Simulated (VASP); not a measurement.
# YbBi2IO4 (P4/mmm) in VASP: single point with PBEsol+U

Aim: the single point of YbBi2IO4 with PBEsol+U.

Program: VASP 6.6.1. These are calculated values, not measurements. Logs are shortened: lines on timing, memory, paths and dates and some standing lists are left out, and cuts for length are marked.

### 1 The cell of the first run

The structure is tetragonal, space group P4/mmm (No. 123). Conventional cell: a = 3.875 Å, b = 3.875 Å, c = 9.548 Å, α = 90.00°, β = 90.00°, γ = 90.00°. Within 4.8 Å of I (site symmetry 4/mmm) lie 8 Bi at 3.59 Å and 4 I at 3.88 Å and 8 O at 3.96 Å and 2 Yb at 4.77 Å. Within 3.1 Å of Yb (site symmetry 4/mmm) lie 8 O at 2.34 Å. Within 3.0 Å of Bi (site symmetry 4mm) lie 4 O at 2.25 Å. O (site symmetry 2mm) has 2 Bi at 2.25 Å and 2 Yb at 2.34 Å and 5 O at 2.64 to 2.74 Å within 3.0 Å.

### 2 Single point, PBEsol+U

Contents of INCAR:

```
SYSTEM = YbBi2IO4
PREC     = Accurate       ! precision mode
ENCUT    = 520            ! plane-wave cutoff, eV
EDIFF    = 1E-6           ! SCF threshold, eV
ISMEAR   = -1             ! smearing method
SIGMA    = 0.02           ! smearing width, eV
LREAL    = .False.        ! projectors in reciprocal space
LASPH    = .True.         ! aspherical terms in the spheres
NELM     = 150            ! most SCF steps
ALGO     = Normal         ! electronic algorithm
ISIF     = 2              ! what is computed and relaxed
LWAVE    = .False.        ! write WAVECAR
LCHARG   = .True.         ! write CHGCAR
LMAXMIX  = 6              ! l up to which the mixer works
LDAU     = .True.         ! DFT+U
LDAUTYPE = 2            
LDAUL    = -1 3 -1 -1     ! shell
LDAUU    = 0 3.8 0 0      ! U, eV
LDAUJ    = 0 0 0 0      
LDAUPRINT= 1            
GGA      = PS             ! functional
LELF     = .True.         ! ELF
LVHAR    = .True.       
NBANDS   = 52             ! bands
```

Contents of KPOINTS:

```
regular mesh
0
Gamma
  5 5 2
  0 0 0
```

Contents of POSCAR:

```
YbBi2IO4
1.0
    3.8750000000      0.0000000000      0.0000000000
    0.0000000000      3.8750000000      0.0000000000
    0.0000000000      0.0000000000      9.5480000000
I Yb Bi O
1 1 2 4
Direct
    0.0000000000      0.0000000000      0.5000000000
    0.0000000000      0.0000000000      0.0000000000
    0.5000000000      0.5000000000      0.7429000000
    0.5000000000      0.5000000000      0.2571000000
    0.5000000000      0.0000000000      0.8620000000
    0.0000000000      0.5000000000      0.8620000000
    0.5000000000      0.0000000000      0.1380000000
    0.0000000000      0.5000000000      0.1380000000
```

Potentials or basis: VASP PAW PBE potentials, release 64 (I, Yb, Bi_d, O).

Launch:

```bash
> cat potpaw_PBE.64/I/POTCAR potpaw_PBE.64/Yb/POTCAR potpaw_PBE.64/Bi_d/POTCAR potpaw_PBE.64/O/POTCAR > POTCAR
> mpirun -np 1 vasp_std > vasp.out
```

OUTCAR:

```text
SYSTEM = YbBi2IO4
   PREC = Accurate
   ENCUT = 520
   EDIFF = 1E-6
   ISMEAR = -1
   LREAL = .False.
   LASPH = .True.
   NELM = 150
   ISIF = 2
   GGA = PS

 ion  position               nearest neighbor table
   1  0.000  0.000  0.500-   3 3.59   4 3.59   3 3.59   4 3.59   3 3.59   4 3.59   3 3.59   4 3.59

   2  0.000  0.000  0.000-   5 2.34   6 2.34   7 2.34   8 2.34   6 2.34   8 2.34   5 2.34   7 2.34
                             3 3.68   4 3.68   3 3.68   4 3.68   3 3.68   4 3.68   3 3.68   4 3.68
   3  0.500  0.500  0.743-   5 2.25   6 2.25   5 2.25   6 2.25   1 3.59   1 3.59   1 3.59   1 3.59
                             2 3.68   2 3.68   2 3.68   2 3.68
   4  0.500  0.500  0.257-   7 2.25   8 2.25   7 2.25   8 2.25   1 3.59   1 3.59   1 3.59   1 3.59
                             2 3.68   2 3.68   2 3.68   2 3.68
   5  0.500  0.000  0.862-   3 2.25   3 2.25   2 2.34   2 2.34
   6  0.000  0.500  0.862-   3 2.25   3 2.25   2 2.34   2 2.34
   7  0.500  0.000  0.138-   4 2.25   4 2.25   2 2.34   2 2.34
   8  0.000  0.500  0.138-   4 2.25   4 2.25   2 2.34   2 2.34

  LATTYP: Found a simple tetragonal cell.
 ALAT       =     3.8750000000
 C/A-ratio  =     2.4640000000

  Lattice vectors:

 A1 = (   3.8750000000,   0.0000000000,   0.0000000000)
 A2 = (   0.0000000000,   3.8750000000,   0.0000000000)
 A3 = (   0.0000000000,   0.0000000000,   9.5480000000)

Analysis of symmetry for initial positions (statically):
=====================================================================
 Subroutine PRICEL returns:
 Original cell was already a primitive cell.

 Routine SETGRP: Setting up the symmetry group for a
 simple tetragonal supercell.

 Subroutine GETGRP returns: Found 16 space group operations
 (whereof 16 operations were pure point group operations)
 out of a pool of 16 trial point group operations.

The static configuration has the point symmetry D_4h.

Analysis of symmetry for dynamics (positions and initial velocities):
=====================================================================
 Subroutine PRICEL returns:
 Original cell was already a primitive cell.

 Routine SETGRP: Setting up the symmetry group for a
 simple tetragonal supercell.

 Subroutine GETGRP returns: Found 16 space group operations
 (whereof 16 operations were pure point group operations)
 out of a pool of 16 trial point group operations.

The dynamic configuration has the point symmetry D_4h.

 Subroutine INISYM returns: Found 16 space group operations
 (whereof 16 operations are pure point group operations),
 and found     1 'primitive' translations

----------------------------------------------------------------------------------------

                                     Primitive cell

  volume of cell :     143.3692

  direct lattice vectors                    reciprocal lattice vectors
     3.875000000  0.000000000  0.000000000     0.258064516  0.000000000  0.000000000
     0.000000000  3.875000000  0.000000000     0.000000000  0.258064516  0.000000000
     0.000000000  0.000000000  9.548000000     0.000000000  0.000000000  0.104733976

  length of vectors
     3.875000000  3.875000000  9.548000000     0.258064516  0.258064516  0.104733976

  position of ions in fractional coordinates (direct lattice)
     0.000000000  0.000000000  0.500000000
     0.000000000  0.000000000  0.000000000
     0.500000000  0.500000000  0.742900000
[... 105 lines left out ...]
   LHFCALC =     F    Hartree Fock is set to
   AEXX    =    0.0000 exact exchange contribution
   IVDW    =     0    specifies the selected vdW correction
   LEPSILON=     F    determine dielectric tensor
   LRPA    =     F    only Hartree local field effects (RPA)
 non-spin polarized calculation
  energy-cutoff  :      520.00
  volume of cell :      143.37
 maximum number of plane-waves:      3880
 NGX is ok and might be reduce to    30
   NGX = 15   NGY = 15   NGZ = 35

atom =   2  type =  2  l = 3

 onsite density matrix

spin component  1

  1.0022 -0.0000 -0.0011  0.0000  0.0000  0.0000 -0.0000
 -0.0000  0.9997 -0.0000  0.0000  0.0000  0.0000  0.0000
 -0.0011 -0.0000  1.0016 -0.0000  0.0000 -0.0000  0.0000
  0.0000  0.0000 -0.0000  1.0021 -0.0000  0.0000 -0.0000
  0.0000  0.0000  0.0000 -0.0000  1.0016  0.0000  0.0011
  0.0000  0.0000 -0.0000  0.0000  0.0000  0.6820  0.0000
 -0.0000  0.0000  0.0000 -0.0000  0.0011  0.0000  1.0022

spin component  2

  1.0022 -0.0000 -0.0011  0.0000  0.0000  0.0000 -0.0000
 -0.0000  0.9997 -0.0000  0.0000  0.0000  0.0000  0.0000
 -0.0011 -0.0000  1.0016 -0.0000  0.0000 -0.0000  0.0000
  0.0000  0.0000 -0.0000  1.0021 -0.0000  0.0000 -0.0000
  0.0000  0.0000  0.0000 -0.0000  1.0016  0.0000  0.0011
  0.0000  0.0000 -0.0000  0.0000  0.0000  0.6820  0.0000
 -0.0000  0.0000  0.0000 -0.0000  0.0011  0.0000  1.0022

 occupancies and eigenvectors

  o =  0.6820  v =  0.0000 -0.0000  0.0000  0.0000 -0.0000  1.0000  0.0000  0.0000  0.0000  0.0000  0.0000  0.0000  0.0000  0.0000      0.0000  0.0000  0.0000  0.0000  0.0000  0.0000  0.0000  0.0000  0.0000  0.0000  0.0000  0.0000  0.0000  0.0000
  o =  0.6820  v =  0.0000  0.0000  0.0000  0.0000  0.0000  0.0000  0.0000  0.0000 -0.0000  0.0000  0.0000 -0.0000  1.0000  0.0000      0.0000  0.0000  0.0000  0.0000  0.0000  0.0000  0.0000  0.0000  0.0000  0.0000  0.0000  0.0000  0.0000  0.0000
  o =  0.9997  v =  0.0000 -1.0000  0.0000  0.0000  0.0000 -0.0000 -0.0000  0.0000  0.0000  0.0000  0.0000  0.0000  0.0000  0.0000      0.0000  0.0000  0.0000  0.0000  0.0000  0.0000  0.0000  0.0000  0.0000  0.0000  0.0000  0.0000  0.0000  0.0000
  o =  0.9997  v =  0.0000  0.0000  0.0000  0.0000  0.0000  0.0000  0.0000  0.0000 -1.0000  0.0000  0.0000  0.0000 -0.0000 -0.0000      0.0000  0.0000  0.0000  0.0000  0.0000  0.0000  0.0000  0.0000  0.0000  0.0000  0.0000  0.0000  0.0000  0.0000
  o =  1.0008  v =  0.0000  0.0000  0.0000  0.0000  0.0000  0.0000  0.0000  0.0000  0.0000  0.0000 -0.0000  0.7892  0.0000 -0.6142      0.0000  0.0000  0.0000  0.0000  0.0000  0.0000  0.0000  0.0000  0.0000  0.0000  0.0000  0.0000  0.0000  0.0000
  o =  1.0008  v =  0.0000  0.0000  0.0000 -0.0000  0.7892  0.0000 -0.6142  0.0000  0.0000  0.0000  0.0000  0.0000  0.0000  0.0000      0.0000  0.0000  0.0000  0.0000  0.0000  0.0000  0.0000  0.0000  0.0000  0.0000  0.0000  0.0000  0.0000  0.0000
  o =  1.0008  v =  0.0000  0.0000  0.0000  0.0000  0.0000  0.0000  0.0000  0.6142  0.0000  0.7892 -0.0000 -0.0000 -0.0000  0.0000      0.0000  0.0000  0.0000  0.0000  0.0000  0.0000  0.0000  0.0000  0.0000  0.0000  0.0000  0.0000  0.0000  0.0000
  o =  1.0008  v =  0.6142  0.0000  0.7892 -0.0000 -0.0000 -0.0000  0.0000  0.0000  0.0000  0.0000  0.0000  0.0000  0.0000  0.0000      0.0000  0.0000  0.0000  0.0000  0.0000  0.0000  0.0000  0.0000  0.0000  0.0000  0.0000  0.0000  0.0000  0.0000
  o =  1.0021  v =  0.0000  0.0000  0.0000  0.0000  0.0000  0.0000  0.0000  0.0000 -0.0000 -0.0000 -1.0000 -0.0000  0.0000  0.0000      0.0000  0.0000  0.0000  0.0000  0.0000  0.0000  0.0000  0.0000  0.0000  0.0000  0.0000  0.0000  0.0000  0.0000
  o =  1.0021  v =  0.0000 -0.0000 -0.0000 -1.0000 -0.0000  0.0000  0.0000  0.0000  0.0000  0.0000  0.0000  0.0000  0.0000  0.0000      0.0000  0.0000  0.0000  0.0000  0.0000  0.0000  0.0000  0.0000  0.0000  0.0000  0.0000  0.0000  0.0000  0.0000
  o =  1.0030  v = -0.7892  0.0000  0.6142 -0.0000 -0.0000 -0.0000  0.0000  0.0000  0.0000  0.0000  0.0000  0.0000  0.0000  0.0000      0.0000  0.0000  0.0000  0.0000  0.0000  0.0000  0.0000  0.0000  0.0000  0.0000  0.0000  0.0000  0.0000  0.0000
  o =  1.0030  v =  0.0000  0.0000  0.0000  0.0000  0.0000  0.0000  0.0000 -0.7892  0.0000  0.6142 -0.0000 -0.0000 -0.0000  0.0000      0.0000  0.0000  0.0000  0.0000  0.0000  0.0000  0.0000  0.0000  0.0000  0.0000  0.0000  0.0000  0.0000  0.0000
  o =  1.0030  v =  0.0000  0.0000 -0.0000 -0.0000 -0.6142  0.0000 -0.7892  0.0000  0.0000  0.0000  0.0000  0.0000  0.0000  0.0000      0.0000  0.0000  0.0000  0.0000  0.0000  0.0000  0.0000  0.0000  0.0000  0.0000  0.0000  0.0000  0.0000  0.0000
  o =  1.0030  v =  0.0000  0.0000  0.0000  0.0000  0.0000  0.0000  0.0000  0.0000  0.0000 -0.0000 -0.0000 -0.6142  0.0000 -0.7892      0.0000  0.0000  0.0000  0.0000  0.0000  0.0000  0.0000  0.0000  0.0000  0.0000  0.0000  0.0000  0.0000  0.0000

 number of electron      84.9999987 magnetization

 Free energy of the ion-electron system (eV)
  ---------------------------------------------------
  ext. energy  EPLUGINS =         0.00000000
  ---------------------------------------------------
  free energy    TOTEN  =       -48.28223122 eV

  energy without entropy =      -48.26463359  energy(sigma->0) =      -48.27343240

 E-fermi :   4.8393     XC(G=0): -10.7115

 val. band max:        4.8370941257   @ k =   0.2000   0.0000   0.5000
 cond. band min:       4.8527041371   @ k =   0.0000   0.0000   0.5000
 fundamental gap:      0.0156100115
 Fermi energy:         4.8393172992

 k-point     1 :       0.0000    0.0000    0.0000
  band No.  band energies     occupation
      1     -45.0455      2.00000
      2     -17.5602      2.00000
      3     -17.4880      2.00000
      4     -17.4834      2.00000
      5     -17.3434      2.00000
      6     -17.3434      2.00000
[... 649 lines left out ...]
     51      11.8778      0.00000
     52      12.2664      0.00000

------------------------ aborting loop because EDIFF is reached ----------------------------------------

  FORCE on cell =-STRESS in cart. coord.  units (eV):
  Direction    XX          YY          ZZ          XY          YZ          ZX
  --------------------------------------------------------------------------------------
  -------------------------------------------------------------------------------------
  Total        0.9945898      0.9945898      1.3262620      0.0000000      0.0000000     -0.0000000
  in kB       11.1147263     11.1147263     14.8212239      0.0000000      0.0000000     -0.0000000
  external PRESSURE =      12.3502255 kB  Pullay stress =       0.0000000 kB

 VOLUME and BASIS-vectors are now :
 -----------------------------------------------------------------------------
  energy-cutoff  :      520.00
  volume of cell :      143.37
      direct lattice vectors                 reciprocal lattice vectors
     3.875000000  0.000000000  0.000000000     0.258064516  0.000000000  0.000000000
     0.000000000  3.875000000  0.000000000     0.000000000  0.258064516  0.000000000
     0.000000000  0.000000000  9.548000000     0.000000000  0.000000000  0.104733976

 POSITION                                       TOTAL-FORCE (eV/Angst)
 -----------------------------------------------------------------------------------
      0.00000      0.00000      4.77400        -0.000000     -0.000000     -0.000000
      0.00000      0.00000      0.00000        -0.000000     -0.000000     -0.000000
      1.93750      1.93750      7.09321        -0.000000      0.000000      0.374883
      1.93750      1.93750      2.45479         0.000000     -0.000000     -0.374883
      1.93750      0.00000      8.23038         0.000000      0.000000     -0.441560
      0.00000      1.93750      8.23038        -0.000000      0.000000     -0.441560
      1.93750      0.00000      1.31762        -0.000000     -0.000000      0.441560
      0.00000      1.93750      1.31762         0.000000     -0.000000      0.441560
 -----------------------------------------------------------------------------------
    total drift:                                0.000000      0.000000      0.000000

  FREE ENERGIE OF THE ION-ELECTRON SYSTEM (eV)
  ---------------------------------------------------
  free  energy   TOTEN  =       -48.2822312160 eV

  energy  without entropy=      -48.2646335924  energy(sigma->0) =      -48.27343240
```

Wall time 7.3 min (1 thread of Intel Xeon 6975P-C (Granite Rapids), shared host); peak memory 0.29 GiB.

Results:

```yaml
Free_energy: -48.2822 eV
Pressure: 1.2 GPa
Largest_force: 0.442 eV/Å
Band_gap_on_the_k_mesh: zero (an odd number of electrons rules out a gap without spin polarisation)
```

Forces on the atoms (eV/Å):
```
I    0.000  0.000  0.000
Yb   0.000  0.000  0.000
Bi   0.000  0.000  0.375
Bi   0.000  0.000 -0.375
O    0.000  0.000 -0.442
O    0.000  0.000 -0.442
O    0.000  0.000  0.442
O    0.000  0.000  0.442
```

Eigenvalues of the final occupation matrices:
```csv
site,spin,trace,eigenvalues
site 2 f,1,6.69,0.68 1.00 1.00 1.00 1.00 1.00 1.00
site 2 f,2,6.69,0.68 1.00 1.00 1.00 1.00 1.00 1.00
```

Caveat: the PAW data sets were made with another functional, which shifts forces and pressure a little; spin-orbit coupling is left out, which moves the levels of the heavy elements; an odd number of electrons without spin polarisation forces a metal; a magnetic or distorted state may lie lower; U without spin polarisation on a metal has little footing. Spin polarisation is off, so any magnetic state and its effect on volume and gap are missing.
